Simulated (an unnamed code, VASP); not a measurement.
# NiSe (Sederholmite) in two plane-wave programs, part 2 of 3

One calculation is typed for both programs; each brings its own data sets and cutoff. How far apart do they land? The cell is taken from a series of VASP runs on this material, whose earlier steps may have relaxed, scaled or displaced it; both programs get it as it stands.

VASP 6.6.1 and the unnamed code.

So far: Starting point; the unnamed code: relaxation of cell and atoms, PBEsol, DFT+U.

## Step 3: VASP: relaxation of cell and atoms, PBEsol, DFT+U

Level of this step: PBEsol, DFT+U (Ni d 6.2 eV), spin-polarised from an antiferromagnetic start; plane waves and PAW (Se, Ni) (VASP).

The same cell, functional, mesh and smearing now go to VASP, with its own data sets and cutoff.

Lines of VASP's logs that name or quote its potential files are left out.

Contents of INCAR:

```
SYSTEM = NiSe
PREC = Accurate
ENCUT = 450
EDIFF = 1E-06
NELM = 100
ISMEAR = 0
SIGMA = 0.05
LREAL = .FALSE.
ALGO = Normal
GGA = PS
NBANDS = 24
ISPIN = 2
MAGMOM = 0 0 1 -1
LDAU = .TRUE.
LDAUTYPE = 2
LDAUL = -1 2
LDAUU = 0 6.2
LDAUJ = 0 0
LDAUPRINT = 1
LASPH = .TRUE.
LMAXMIX = 4
LORBIT = 11
LWAVE = .FALSE.
LCHARG = .FALSE.
KPAR = 8
IBRION = 2
NSW = 50
ISIF = 3
EDIFFG = -0.006
```

Contents of POSCAR:

```
NiSe
1.0
    3.6975528527      0.0000000000      0.0000000000
   -1.8487764264      3.2021747023      0.0000000000
    0.0000000000      0.0000000000      5.4092351323
Se Ni
2 2
Direct
    0.6666666667      0.3333333333      0.7500000000
    0.3333333333      0.6666666667      0.2500000000
    0.0000000000      0.0000000000      0.5000000000
    0.0000000000      0.0000000000      0.0000000000
```

Contents of KPOINTS:

```
Automatic mesh
0
Gamma
12 12 6
0 0 0
```

Potentials, in the order of the species: Se and Ni (PBE family, release 64).

Command:

```console
mpirun -np 8 vasp_std
```

Numbers of over 12 decimals in the logs are rounded to 6 here.

The program printed:

```text
[banner, memory and clock lines left out]
running    8 mpi-ranks, on    1 nodes
 distrk:  each k-point on    1 cores,    8 groups
 distr:  one band on    1 cores,    1 groups

 POSCAR found type information on POSCAR SeNi
 POSCAR found :  2 types and       4 ions
|                                                                             |
|           W    W    AA    RRRRR   N    N  II  N    N   GGGG   !!!           |
|           W    W   A  A   R    R  NN   N  II  NN   N  G    G  !!!           |
|           W    W  A    A  R    R  N N  N  II  N N  N  G       !!!           |
|           W WW W  AAAAAA  RRRRR   N  N N  II  N  N N  G  GGG   !            |
|           WW  WW  A    A  R   R   N   NN  II  N   NN  G    G                |
|           W    W  A    A  R    R  N    N  II  N    N   GGGG   !!!           |
|                                                                             |
|     For optimal performance we recommend to set                             |
|       NCORE = 2 up to number-of-cores-per-socket                            |
|     NCORE specifies how many cores store one orbital (NPAR=cpu/NCORE).      |
|     This setting can greatly improve the performance of VASP for DFT.       |
|     The default, NCORE=1 might be grossly inefficient on modern             |
|     multi-core architectures or massively parallel machines. Do your        |
|     Unfortunately you need to use the default for GW and RPA                |
|     calculations (for HF NCORE is supported but not extensively tested      |
|     yet).                                                                   |
|                                                                             |

|                                                                             |
|               ----> ADVICE to this user running VASP <----                  |
|                                                                             |
|     You enforced a specific xc type in the INCAR file but a different       |
|     [... a line on the potential file left out ...]
|     I HOPE YOU KNOW WHAT YOU ARE DOING!                                     |
|                                                                             |

 LDA part: xc-table for (Slater+PW92), standard interpolation
 POSCAR, INCAR and KPOINTS ok, starting setup
 FFT: planning ... GRIDC
 FFT: planning ... GRID_SOFT
 FFT: planning ... GRID
 WAVECAR not read
 entering main loop
       N       E                     dE             d eps       ncg     rms          rms(c)
DAV:   1     0.195095814208E+03    0.19510E+03   -0.12938E+04  7368   0.132E+03
DAV:   2     0.152236381117E+01   -0.19357E+03   -0.18221E+03  7752   0.283E+02
DAV:   3    -0.135302372295E+02   -0.15053E+02   -0.14637E+02  9104   0.957E+01
DAV:   4    -0.138068312230E+02   -0.27659E+00   -0.27613E+00  8184   0.129E+01
DAV:   5    -0.138126314014E+02   -0.58002E-02   -0.57997E-02 10208   0.179E+00    0.114E+01
DAV:   6    -0.145059262474E+02   -0.69329E+00   -0.52616E+00  8136   0.544E+01    0.801E+00
DAV:   7    -0.145226182768E+02   -0.16692E-01   -0.16777E+00  8608   0.306E+01    0.659E+00
DAV:   8    -0.150366848847E+02   -0.51407E+00   -0.55876E-01 11696   0.233E+01    0.543E+00
DAV:   9    -0.150571351597E+02   -0.20450E-01   -0.42210E-01 10336   0.128E+01    0.345E+00
DAV:  10    -0.150925160822E+02   -0.35381E-01   -0.37149E-01 11504   0.103E+01    0.113E+00
DAV:  11    -0.151137670643E+02   -0.21251E-01   -0.12483E-01  8240   0.285E+00    0.474E-01
DAV:  12    -0.151142656700E+02   -0.49861E-03   -0.44271E-03  8952   0.596E-01    0.267E-01
DAV:  13    -0.151147599128E+02   -0.49424E-03   -0.13088E-03  9136   0.525E-01    0.155E-01
DAV:  14    -0.151149748033E+02   -0.21489E-03   -0.54047E-04 12728   0.442E-01    0.625E-02
DAV:  15    -0.151149964695E+02   -0.21666E-04   -0.27082E-04 11000   0.195E-01    0.169E-02
DAV:  16    -0.151150074250E+02   -0.10956E-04   -0.47736E-05 12184   0.120E-01    0.715E-03
DAV:  17    -0.151150087213E+02   -0.12963E-05   -0.16358E-05  9784   0.433E-02    0.608E-03
DAV:  18    -0.151150093275E+02   -0.60619E-06   -0.15172E-06  5112   0.211E-02
   1 F= -.15115009E+02 E0= -.15115007E+02  d E =-.151150E+02  mag=     0.0000
[...]
2 F= -.15127277E+02 E0= -.15127277E+02  d E =-.122681E-01  mag=    -0.0000
[...]
3 F= -.15128403E+02 E0= -.15128403E+02  d E =-.133934E-01  mag=    -0.0000
[...]
4 F= -.15133473E+02 E0= -.15133473E+02  d E =-.507028E-02  mag=     0.0000
 trial-energy change:   -0.005070  1 .order   -0.005021   -0.007806   -0.002236
 step:   1.4853(harm=  1.5149)  dis= 0.00000  next Energy=   -15.133894 (dE=-0.549E-02)
 bond charge predicted
       N       E                     dE             d eps       ncg     rms          rms(c)
DAV:   1    -0.151389308871E+02   -0.54583E-02   -0.13113E-01  8600   0.414E+00    0.606E-01
DAV:   2    -0.151355597325E+02    0.33712E-02   -0.31806E-02  7896   0.423E+00    0.565E-01
DAV:   3    -0.151344277774E+02    0.11320E-02   -0.49496E-03  8320   0.204E+00    0.208E-01
DAV:   4    -0.151340599130E+02    0.36786E-03   -0.15098E-03 10360   0.698E-01    0.133E-01
DAV:   5    -0.151339586409E+02    0.10127E-03   -0.62698E-04  8720   0.304E-01    0.664E-02
DAV:   6    -0.151339164496E+02    0.42191E-04   -0.10271E-04  8536   0.240E-01    0.253E-02
DAV:   7    -0.151339232938E+02   -0.68442E-05   -0.56804E-05  9976   0.734E-02    0.109E-02
DAV:   8    -0.151339253251E+02   -0.20313E-05   -0.26957E-06  6960   0.211E-02    0.103E-02
DAV:   9    -0.151339266149E+02   -0.12899E-05   -0.19641E-06  5992   0.284E-02    0.400E-03
DAV:  10    -0.151339276582E+02   -0.10433E-05   -0.21689E-06  5048   0.189E-02    0.281E-03
DAV:  11    -0.151339277308E+02   -0.72591E-07   -0.72464E-07  4400   0.793E-03
   5 F= -.15133928E+02 E0= -.15133928E+02  d E =-.552499E-02  mag=    -0.0000
 curvature:  -1.05 expect dE=-0.355E-05 dE for cont linesearch -0.251E-05
 trial: gam=-0.00878 g(F)=  0.187E-48 g(S)=  0.339E-05 ort = 0.155E-03 (trialstep = 0.116E+01)
 search vector abs. value=  0.144E-05
 reached required accuracy - stopping structural energy minimisation
```

OUTCAR, selected parts (step 3):

```text
ion  position               nearest neighbor table
   1  0.667  0.333  0.750-   3 2.53   4 2.53   3 2.53   4 2.53   3 2.53   4 2.53
   2  0.333  0.667  0.250-   3 2.53   4 2.53   3 2.53   4 2.53   3 2.53   4 2.53
   3  0.000  0.000  0.500-   1 2.53   2 2.53   1 2.53   2 2.53   1 2.53   2 2.53   4 2.70   4 2.70

  LATTYP: Found a hexagonal cell.
 ALAT       =     3.6975528527
 C/A-ratio  =     1.4629230055

 Subroutine GETGRP returns: Found 24 space group operations
 (whereof 12 operations were pure point group operations)

The static configuration has the point symmetry D_3d.
 The point group associated with its full space group is D_6h.

 Found     76 irreducible k-points:

   k-points           NKPTS =     76   k-points in BZ     NKDIM =     76   number of bands    NBANDS=     24

   dimension x,y,z NGX =    28 NGY =   28 NGZ =   40
   dimension x,y,z NGXF=    56 NGYF=   56 NGZF=   80

   ENCUT  =  450.0 eV  33.07 Ry    5.75 a.u.   6.40  6.40  9.36*2*pi/ulx,y,z

   NELECT =      32.0000    total number of electrons

 k-points in reciprocal lattice and weights: Automatic mesh
   0.00000000  0.00000000  0.00000000       0.001
   0.08333333  0.00000000  0.00000000       0.007
   0.16666667  0.00000000  0.00000000       0.007
   0.25000000  0.00000000  0.00000000       0.007
   0.33333333  0.00000000  0.00000000       0.007
   0.41666667 -0.00000000  0.00000000       0.007
   0.50000000  0.00000000  0.00000000       0.003
   0.08333333  0.08333333  0.00000000       0.007
   0.16666667  0.08333333  0.00000000       0.014
[...]
0.33333333  0.25000000  0.50000000       0.014
   0.33333333  0.33333333  0.50000000       0.002

atom =   3  type =  2  l = 2

 onsite density matrix

spin component  1

[...]
0.9754 -0.0000  0.0000 -0.0150  0.0000
 -0.0000  0.9839 -0.0000 -0.0000 -0.0150
  0.0000 -0.0000  0.9680 -0.0000  0.0000
 -0.0150 -0.0000 -0.0000  0.9839  0.0000
  0.0000 -0.0150  0.0000  0.0000  0.9754

 occupancies and eigenvectors

  o =  0.3188  v =  0.4943 -0.4226 -0.0000 -0.6983  0.2991  0.0000  0.0000  0.0000  0.0000  0.0000      0.0000  0.0000  0.0000  0.0000  0.0000  0.0000  0.0000  0.0000  0.0000  0.0000
  o =  0.3188  v =  0.2991  0.6983 -0.0000 -0.4226 -0.4943  0.0000  0.0000  0.0000  0.0000  0.0000      0.0000  0.0000  0.0000  0.0000  0.0000  0.0000  0.0000  0.0000  0.0000  0.0000
  o =  0.9605  v =  0.0000  0.0000 -1.0000  0.0000  0.0000  0.0000  0.0000  0.0000  0.0000  0.0000      0.0000  0.0000  0.0000  0.0000  0.0000  0.0000  0.0000  0.0000  0.0000  0.0000
  o =  0.9611  v =  0.6983  0.2991  0.0000  0.4943  0.4226  0.0000  0.0000  0.0000  0.0000  0.0000      0.0000  0.0000  0.0000  0.0000  0.0000  0.0000  0.0000  0.0000  0.0000  0.0000
  o =  0.9611  v = -0.4226  0.4943 -0.0000 -0.2991  0.6983  0.0000  0.0000  0.0000  0.0000  0.0000      0.0000  0.0000  0.0000  0.0000  0.0000  0.0000  0.0000  0.0000  0.0000  0.0000
  o =  0.9641  v =  0.0000  0.0000  0.0000  0.0000  0.0000 -0.6822 -0.3125  0.0000 -0.5163 -0.4128      0.0000  0.0000  0.0000  0.0000  0.0000  0.0000  0.0000  0.0000  0.0000  0.0000
  o =  0.9641  v =  0.0000  0.0000  0.0000  0.0000  0.0000 -0.4128  0.5163  0.0000 -0.3125  0.6822      0.0000  0.0000  0.0000  0.0000  0.0000  0.0000  0.0000  0.0000  0.0000  0.0000
  o =  0.9680  v =  0.0000  0.0000  0.0000  0.0000  0.0000  0.0000  0.0000  1.0000  0.0000  0.0000      0.0000  0.0000  0.0000  0.0000  0.0000  0.0000  0.0000  0.0000  0.0000  0.0000
  o =  0.9953  v =  0.0000  0.0000  0.0000  0.0000  0.0000 -0.5163  0.4128 -0.0000  0.6822 -0.3125      0.0000  0.0000  0.0000  0.0000  0.0000  0.0000  0.0000  0.0000  0.0000  0.0000
  o =  0.9953  v =  0.0000  0.0000  0.0000  0.0000  0.0000  0.3125  0.6822  0.0000 -0.4128 -0.5163      0.0000  0.0000  0.0000  0.0000  0.0000  0.0000  0.0000  0.0000  0.0000  0.0000

 average (electrostatic) potential at core
       1 -51.4670       2 -51.4670       3 -84.8587       4 -84.8587

 E-fermi :   7.1561

 spin component 1
 k-point     1 :       0.0000    0.0000    0.0000
  band No.  band energies     occupation
    ...
     12       4.8304      1.00000
     13       4.8304      1.00000
     14       6.0058      1.00000
     15       6.0058      1.00000
     16       6.9536      1.00000
     17       8.4566      0.00000
     18       8.4566      0.00000
     19      10.0026      0.00000
     20      10.1301      0.00000
     21      13.4479      0.00000
    ...

 k-point     2 :       0.0833    0.0000    0.0000
  band No.  band energies     occupation
    ...
     12       4.6117      1.00000
     13       4.7825      1.00000
     14       5.4137      1.00000
     15       5.8798      1.00000
     16       6.9227      1.00000
     17       8.1936      0.00000
     18       8.4872      0.00000
     19      10.5732      0.00000
     20      10.7734      0.00000
     21      13.1634      0.00000
    ...

 k-point     3 :       0.1667    0.0000    0.0000
  band No.  band energies     occupation
    ...
     12       4.0267      1.00000
     13       4.4010      1.00000
     14       4.6336      1.00000
     15       5.5900      1.00000
     16       6.6102      1.00000
     17       8.0869      0.00000
     18       8.5585      0.00000
     19      11.3798      0.00000
     20      11.6497      0.00000
     21      13.2759      0.00000
    ...

 k-point     4 :       0.2500    0.0000    0.0000
  band No.  band energies     occupation
    ...
     12       3.4175      1.00000
     13       3.6112      1.00000
     14       4.3720      1.00000
     15       5.3087      1.00000
     16       6.0907      1.00000
     17       8.1383      0.00000
     18       8.6376      0.00000
     19      11.1305      0.00000
     20      12.0141      0.00000
     21      12.2692      0.00000
    ...

 k-point     5 :       0.3333    0.0000    0.0000
  band No.  band energies     occupation
    ...
     12       2.8971      1.00000
     13       3.2770      1.00000
     14       4.0388      1.00000
     15       5.1311      1.00000
     16       5.5612      1.00000
     17       8.0006      0.00000
     18       8.7044      0.00000
     19      10.7563      0.00000
     20      11.6046      0.00000
     21      11.6681      0.00000
    ...

 k-point     6 :       0.4167   -0.0000    0.0000
  band No.  band energies     occupation
    ...
     12       2.6158      1.00000
     13       3.0716      1.00000
     14       3.7511      1.00000
     15       5.0442      1.00000
     16       5.1052      1.00000
     17       7.7514      0.00000
     18       8.7487      0.00000
     19      10.5347      0.00000
     20      11.2615      0.00000
     21      11.4434      0.00000
    ...

  Total       -0.0078734     -0.0078734      0.0125458      0.0000000      0.0000000      0.0000000
  in kB       -0.1983528     -0.1983528      0.3160627      0.0000000      0.0000000      0.0000000
  external PRESSURE =      -0.0268810 kB  Pullay stress =       0.0000000 kB

  energy-cutoff  :      450.00
  volume of cell :       63.60
      direct lattice vectors                 reciprocal lattice vectors
     3.640187985  0.000000000  0.000000000     0.274711088  0.158604520  0.000000000
    -1.820093992  3.152495269  0.000000000    -0.000000000  0.317209041  0.000000000
     0.000000000  0.000000000  5.541862591    -0.000000000 -0.000000000  0.180444748

 POSITION                                       TOTAL-FORCE (eV/Angst)
 -----------------------------------------------------------------------------------
      1.82009      1.05083      4.15640        -0.000000     -0.000000      0.000000
     -0.00000      2.10166      1.38547         0.000000      0.000000      0.000000
      0.00000      0.00000      2.77093         0.000000     -0.000000      0.000000
      0.00000      0.00000      0.00000        -0.000000     -0.000000      0.000000
 -----------------------------------------------------------------------------------
    total drift:                               -0.000000      0.000000     -0.000000

  FREE ENERGIE OF THE ION-ELECTRON SYSTEM (eV)
  ---------------------------------------------------
  free  energy   TOTEN  =       -15.1339277308 eV

  energy  without entropy=      -15.1339277308  energy(sigma->0) =      -15.13392773

 reached required accuracy - stopping structural energy minimisation

 total charge
# of ion       s       p       d       tot
------------------------------------------
    1        1.451   2.390   0.046   3.887
    2        1.451   2.390   0.046   3.887
    3        0.372   0.412   8.380   9.164
    4        0.372   0.412   8.380   9.164
--------------------------------------------------
tot          3.647   5.603  16.851  26.101

 magnetization (x)
# of ion       s       p       d       tot
------------------------------------------
    1        0.000   0.000   0.000   0.000
    2        0.000   0.000   0.000   0.000
    3       -0.005  -0.016   1.366   1.345
    4        0.005   0.016  -1.366  -1.345
--------------------------------------------------
tot          0.000   0.000  -0.000  -0.000

[... 1 further part left out ...]
```

## Step 4: Side by side

Known differences besides the potentials themselves: U acts on the PAW sphere in VASP and on atomic orbitals in the unnamed code, so only states and trends compare; both relaxations stop at a tolerance, which leaves soft axes loose, and VASP keeps its plane-wave basis; the data sets hold 68 valence electrons in the unnamed code (default PAW (the set named soft_2) files) and 32 in VASP; the cutoff is 420 eV in the unnamed code and 450 eV in VASP; the unnamed code makes its cores anew for this functional, VASP keeps those of its PBE data sets; the unnamed code adds a Pulay correction to the stress that steers its cell, VASP none; site moments are counted in spheres of each program's own size. Total energies have different zeros and are not compared.

Both answers:

```
                                         quantity  unnamed  VASP  difference
                                      volume (Å³)   65.14  63.60     +2.42 %
edge a after relaxation, in the typed setting (Å)   3.673  3.640     +0.91 %
edge c after relaxation, in the typed setting (Å)   5.575  5.542     +0.59 %
                               moment on Ni3 (μB)    1.29   1.34       -0.06
                               moment on Ni4 (μB)   -1.29  -1.34       +0.06
```

The walks stopped with 0.00 GPa left in the unnamed code and 0.00 GPa in VASP; each walk ends within a tolerance, so the volume difference is uncertain by about these residues over the bulk modulus, most in soft cells.

[end of part 2 of 3]

[Lines on the potential files, build, host, timing and source positions are cut from VASP's logs without a mark.]

[Logs are printed without paths, hosts, clocks, repeated set-up lines and the standing remarks that a program may print on its own settings, such as how far it seeks lower states.]

[Hosts, paths, dates, database ids (printed as entryN), source tags and the programs' standing remarks are cut or masked in the printed files.]
